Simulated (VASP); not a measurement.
# RbGdO2 (R-3m) in VASP: a series of runs

Runs on RbGdO2. Level: PBEsol. Tasks: single point.

Program: VASP 6.6.1. These are calculated values, not measurements. Logs are shortened: lines on timing, memory, paths and dates and some standing lists are left out, and cuts for length are marked.

### 1 The cell of the first run

The structure is trigonal, space group R-3m (No. 166). Conventional cell: a = 3.294 Å, b = 3.294 Å, c = 18.176 Å, α = 90.00°, β = 90.00°, γ = 120.00°. Rb (site symmetry -3m) has 6 O at 2.80 Å and 6 Rb at 3.29 Å and 6 Gd at 3.58 Å within 3.7 Å. Gd (site symmetry -3m) has 6 O at 2.13 Å within 2.8 Å. O (site symmetry 3m) has 3 Gd at 2.13 Å and 3 O at 2.72 Å and 3 Rb at 2.80 Å within 2.9 Å.

### 2 Single point, PBEsol (14.23 Å³/atom)

File INCAR:

```
PREC = Accurate ; ENCUT = 800
EDIFF = 1E-6 ; ISMEAR = -1
SIGMA = 0.08 ; LREAL = F
LASPH = T ; NELM = 300
ALGO = All ; ISIF = 2
LWAVE = F ; LCHARG = T
GGA = PS ; LVHAR = T
NBANDS = 28 ; GGA_COMPAT = F
LMAXMIX = 6 ; ISEARCH = 1
KPAR = 4
```

File KPOINTS:

```
regular mesh
0
Gamma
  9 9 9
```

File POSCAR:

```
RbGdO2
1.0
    1.6468357182      0.9508010452      6.0588206242
   -1.6468357182      0.9508010452      6.0588206242
    0.0000000000     -1.9016020904      6.0588206242
Rb Gd O
1 1 2
Direct
    0.0000000000      0.0000000000      0.0000000000
    0.5000000000      0.5000000000      0.5000000000
    0.2200000000      0.2200000000      0.2200000000
    0.7800000000      0.7800000000      0.7800000000
```

Potentials or basis: VASP PAW PBE potentials, release 64 (Rb_sv, Gd, O).

The run is started by

```sh
$ cat potpaw_PBE.64/Rb_sv/POTCAR potpaw_PBE.64/Gd/POTCAR potpaw_PBE.64/O/POTCAR > POTCAR
$ mpirun -np 4 vasp_std > vasp.out
```

OUTCAR:

```text
PREC = Accurate
   ENCUT = 800
   EDIFF = 1E-6
   ISMEAR = -1
   LREAL = F
   LASPH = T
   NELM = 300
   ISIF = 2
   GGA = PS

 ion  position               nearest neighbor table
   1  0.000  0.000  0.000-   4 2.80   3 2.80   4 2.80   4 2.80   3 2.80   3 2.80   2 3.58   2 3.58
                             2 3.58   2 3.58   2 3.58   2 3.58
   2  0.500  0.500  0.500-   3 2.13   4 2.13   3 2.13   3 2.13   4 2.13   4 2.13   1 3.58   1 3.58
                             1 3.58   1 3.58   1 3.58   1 3.58
   3  0.220  0.220  0.220-   2 2.13   2 2.13   2 2.13   1 2.80   1 2.80   1 2.80
   4  0.780  0.780  0.780-   2 2.13   2 2.13   2 2.13   1 2.80   1 2.80   1 2.80

  LATTYP: Found a trigonal (rhomboedric) cell.
 ALAT       =     6.3502281744
 COS(alpha) =     0.8654908308

  Lattice vectors:

 A1 = (   1.6468357182,   0.9508010452,   6.0588206242)
 A2 = (  -1.6468357182,   0.9508010452,   6.0588206242)
 A3 = (   0.0000000000,  -1.9016020904,   6.0588206242)

Analysis of symmetry for initial positions (statically):
=====================================================================
 Subroutine PRICEL returns:
 Original cell was already a primitive cell.

 Routine SETGRP: Setting up the symmetry group for a
 trigonal (rhombohedral) supercell.

 Subroutine GETGRP returns: Found 12 space group operations
 (whereof 12 operations were pure point group operations)
 out of a pool of 12 trial point group operations.

The static configuration has the point symmetry D_3d.

Analysis of symmetry for dynamics (positions and initial velocities):
=====================================================================
 Subroutine PRICEL returns:
 Original cell was already a primitive cell.

 Routine SETGRP: Setting up the symmetry group for a
 trigonal (rhombohedral) supercell.

 Subroutine GETGRP returns: Found 12 space group operations
 (whereof 12 operations were pure point group operations)
 out of a pool of 12 trial point group operations.

The dynamic configuration has the point symmetry D_3d.

 Subroutine INISYM returns: Found 12 space group operations
 (whereof 12 operations are pure point group operations),
 and found     1 'primitive' translations

----------------------------------------------------------------------------------------

                                     Primitive cell

  volume of cell :      56.9219

  direct lattice vectors                    reciprocal lattice vectors
     1.646835718  0.950801045  6.058820624     0.303612555  0.175290790  0.055016208
    -1.646835718  0.950801045  6.058820624    -0.303612555  0.175290790  0.055016208
     0.000000000 -1.901602090  6.058820624     0.000000000 -0.350581581  0.055016208

  length of vectors
     6.350228174  6.350228174  6.350228174     0.354872129  0.354872129  0.354872129

  position of ions in fractional coordinates (direct lattice)
     0.000000000  0.000000000  0.000000000
     0.500000000  0.500000000  0.500000000
     0.220000000  0.220000000  0.220000000
     0.780000000  0.780000000  0.780000000

  ion indices of the primitive-cell ions
   primitive index   ion index
                 1           1
                 2           2
                 3           3
                 4           4

----------------------------------------------------------------------------------------

 KPOINTS: regular mesh

Automatic generation of k-mesh.
 Grid dimensions read from file:
 generate k-points for:    9    9    9

 Generating k-lattice:

  Cartesian coordinates                     Fractional coordinates (reciprocal lattice)
     0.033734728  0.019476754  0.006112912     0.111111111  0.000000000  0.000000000
    -0.033734728  0.019476754  0.006112912     0.000000000  0.111111111  0.000000000
     0.000000000 -0.038953509  0.006112912     0.000000000  0.000000000  0.111111111

  Length of vectors
     0.039430237  0.039430237  0.039430237

  Shift w.r.t. Gamma in fractional coordinates (k-lattice)
     0.000000000  0.000000000  0.000000000

 Subroutine IBZKPT returns following result:
 ===========================================

 Found     85 irreducible k-points:

 Following reciprocal coordinates:
            Coordinates               Weight
  0.000000  0.000000  0.000000      1.000000
  0.111111  0.000000  0.000000      6.000000
  0.222222 -0.000000  0.000000      6.000000
  0.333333  0.000000  0.000000      6.000000
  0.444444 -0.000000  0.000000      6.000000
  0.111111  0.111111  0.000000      6.000000
[... 16 lines left out ...]
 -0.333333  0.333333  0.000000      6.000000
  0.444444  0.444444  0.000000      6.000000
 [... further k-points ...]
   k-points           NKPTS =     85   k-points in BZ     NKDIM =     85   number of bands    NBANDS=     28
   number of dos      NEDOS =    301   number of ions     NIONS =      4
   total plane-waves  NPLWV = 216000
   dimension x,y,z NGX =    60 NGY =   60 NGZ =   60
   dimension x,y,z NGXF=   120 NGYF=  120 NGZF=  120
   ions per type =               1   1   2
   NGX,Y,Z   is equivalent  to a cutoff of  15.71, 15.71, 15.71 a.u.
   NGXF,Y,Z  is equivalent  to a cutoff of  31.42, 31.42, 31.42 a.u.
 SYSTEM =  unknown system
   PREC   = accura    normal or accurate (medium, high low for compatibility)
   ISTART =      0    job   : 0-new  1-cont  2-samecut
   ICHARG =      2    charge: 1-file 2-atom 10-const
   ISPIN  =      1    spin polarized calculation?
   LNONCOLLINEAR =      F non collinear calculations
   LSORBIT =      F    spin-orbit coupling
   LASPH  =      T    aspherical Exc in radial PAW
   ENCUT  =  800.0 eV  58.80 Ry    7.67 a.u.  14.65 14.65 14.65*2*pi/ulx,y,z
   NELM   =    300;   NELMIN=  2; NELMDL= -5     # of ELM steps
   EDIFF  = 0.1E-05   stopping-criterion for ELM
   LREAL  =      F    real-space projection
   EDIFFG = 0.1E-04   stopping-criterion for IOM
   NSW    =      0    number of steps for IOM
   IBRION =     -1    ionic relax: 0-MD 1-quasi-New 2-CG
   NFREE  =      0    steps in history (QN), initial steepest desc. (CG)
   ISIF   =      2    stress and relaxation
   ISYM   =      2    0-nonsym 1-usesym 2-fastsym
   POTIM  = 0.5000    time-step for ionic-motion
   TEBEG  =    0.0;   TEEND  =   0.0 temperature during run
   PSTRESS=    0.0 pullay stress
   NELECT =      39.0000    total number of electrons
   NUPDOWN=      -1.0000    fix difference up-down
   EMIN   =  10.00;   EMAX   =-10.00  energy-range for DOS
   EFERMI =   0.00;   METHOD = LEGACY
   ISMEAR =    -1;   SIGMA  =   0.08  broadening in eV -4-tet -1-fermi 0-gaus
   EFERMI_NEDOS =   21; number of points for ismear=-14 and -15
   IALGO  =     58    algorithm
   IMIX   =      4    mixing-type and parameters
     AMIX     =   0.40;   BMIX     =  1.00
     AMIX_MAG =   1.60;   BMIX_MAG =  1.00
  volume/ion in A,a.u.               =      14.23        96.03
  Fermi-wavevector in a.u.,A,eV,Ry     =   1.443234  2.727316 28.339888  2.082923
  Thomas-Fermi vector in A             =   2.561664
   LORBIT       =      0    0 simple, 1 ext, 2 COOP (PROOUT), +10 PAW based schemes
   GGA     = PS    functional components
   LHFCALC =     F    Hartree Fock is set to
   AEXX    =    0.0000 exact exchange contribution
   IVDW    =     0    specifies the selected vdW correction
   LEPSILON=     F    determine dielectric tensor
   LRPA    =     F    only Hartree local field effects (RPA)
 non-spin polarized calculation
  energy-cutoff  :      800.00
  volume of cell :       56.92
 maximum number of plane-waves:      2950
   NGX = 29   NGY = 29   NGZ = 29

 number of electron      39.0000001 magnetization

 Free energy of the ion-electron system (eV)
  ---------------------------------------------------
  ext. energy  EPLUGINS =         0.00000000
  ---------------------------------------------------
  free energy    TOTEN  =       -25.65384862 eV

  energy without entropy =      -25.21598886  energy(sigma->0) =      -25.43491874

 E-fermi :   5.1795     XC(G=0): -11.4471

 val. band max:        5.1775011429   @ k =   0.3333   0.2222   0.1111
 cond. band min:       5.1784406386   @ k =   0.4444   0.3333   0.2222
 fundamental gap:      0.0009394957
 Fermi energy:         5.1794588729

 k-point     1 :       0.0000    0.0000    0.0000
  band No.  band energies     occupation
      1     -36.6314      2.00000
      2     -23.7824      2.00000
      3     -16.8058      2.00000
      4     -14.1045      2.00000
      5     -14.1045      2.00000
      6     -13.8607      2.00000
[... 20 lines left out ...]
     27       9.3603      0.00000
     28      12.2372      0.00000

 k-point     2 :       0.1111    0.0000    0.0000
  band No.  band energies     occupation
      1     -36.6049      2.00000
      2     -23.7331      2.00000
      3     -16.6905      2.00000
      4     -15.2898      2.00000
      5     -14.1681      2.00000
      6     -12.7257      2.00000
[... 20 lines left out ...]
     27       9.8319      0.00000
     28      10.4741      0.00000

 k-point     3 :       0.2222   -0.0000    0.0000
  band No.  band energies     occupation
      1     -36.5369      2.00000
      2     -23.6047      2.00000
      3     -16.6207      2.00000
      4     -16.1612      2.00000
      5     -14.3240      2.00000
      6     -12.1709      2.00000
[... 20 lines left out ...]
     27      10.1373      0.00000
     28      10.9727      0.00000

 k-point     4 :       0.3333    0.0000    0.0000
  band No.  band energies     occupation
      1     -36.4579      2.00000
      2     -23.4515      2.00000
      3     -17.3953      2.00000
      4     -15.6918      2.00000
      5     -14.4930      2.00000
      6     -12.9459      2.00000
[... 578 lines left out ...]
     27      10.6647      0.00000
     28      11.4886      0.00000

 k-point    23 :      -0.3333    0.3333    0.0000
  band No.  band energies     occupation
      1     -36.3685      2.00000
      2     -23.2715      2.00000
      3     -17.0555      2.00000
      4     -17.0522      2.00000
      5     -14.7301      2.00000
      6     -11.5526      2.00000
[... 20 lines left out ...]
     27      10.5793      0.00000
     28      11.6022      0.00000

 k-point    24 :       0.4444    0.4444    0.0000
  band No.  band energies     occupation
      1     -36.4054      2.00000
      2     -23.3452      2.00000
      3     -17.8731      2.00000
      4     -15.0366      2.00000
      5     -14.6002      2.00000
      6     -13.7608      2.00000
[... 20 lines left out ...]
     27      11.9472      0.00000
     28      12.3768      0.00000

 [... further k-points ...]

------------------------ aborting loop because EDIFF is reached ----------------------------------------

  FORCE on cell =-STRESS in cart. coord.  units (eV):
  Direction    XX          YY          ZZ          XY          YZ          ZX
  --------------------------------------------------------------------------------------
  -------------------------------------------------------------------------------------
  Total       10.7979264     10.7979264      8.3739335      0.0000000      0.0000000      0.0000000
  in kB      303.9286713    303.9286713    235.7006688      0.0000000      0.0000000      0.0000000
  external PRESSURE =     281.1860038 kB  Pullay stress =       0.0000000 kB

 VOLUME and BASIS-vectors are now :
 -----------------------------------------------------------------------------
  energy-cutoff  :      800.00
  volume of cell :       56.92
      direct lattice vectors                 reciprocal lattice vectors
     1.646835718  0.950801045  6.058820624     0.303612555  0.175290790  0.055016208
    -1.646835718  0.950801045  6.058820624    -0.303612555  0.175290790  0.055016208
     0.000000000 -1.901602090  6.058820624     0.000000000 -0.350581581  0.055016208

 POSITION                                       TOTAL-FORCE (eV/Angst)
 -----------------------------------------------------------------------------------
      0.00000      0.00000      0.00000        -0.000000     -0.000000      0.000000
      0.00000      0.00000      9.08823         0.000000     -0.000000      0.000000
      0.00000      0.00000      3.99882        -0.000000     -0.000000      2.774999
      0.00000      0.00000     14.17764        -0.000000      0.000000     -2.774999
 -----------------------------------------------------------------------------------
    total drift:                               -0.000000     -0.000000     -0.000000

  FREE ENERGIE OF THE ION-ELECTRON SYSTEM (eV)
  ---------------------------------------------------
  free  energy   TOTEN  =       -25.6538486179 eV

  energy  without entropy=      -25.2159877451  energy(sigma->0) =      -25.43491818
```

Run time: 15 min. Hardware: 4 MPI ranks of Intel Xeon Platinum 8375C at 2.90GHz (Ice Lake), shared host; peak memory 0.94 GiB.

What came out:

```yaml
Free_energy: -25.6538 eV
Pressure: 28.1 GPa
Largest_force: 2.775 eV/Å
Band_gap_on_the_k_mesh: zero (an odd number of electrons rules out a gap without spin polarisation)
```

Forces on the atoms (eV/Å):
```
Rb   0.000  0.000  0.000
Gd   0.000  0.000  0.000
O    0.000  0.000  2.775
O    0.000  0.000 -2.775
```

Caveat: the stress differs along the axes, from 24 to 30 GPa; the PAW data sets were made with another functional, which shifts forces and pressure a little; spin-orbit coupling is left out, which moves the levels of the heavy elements; an odd number of electrons without spin polarisation forces a metal; a magnetic or distorted state may lie lower; the run has no spin polarisation; semilocal functionals describe open f shells poorly, which spoils levels, moments and volumes. Spin polarisation is off, so any magnetic state and its effect on volume and gap are missing.

[end of part 1 of 3]
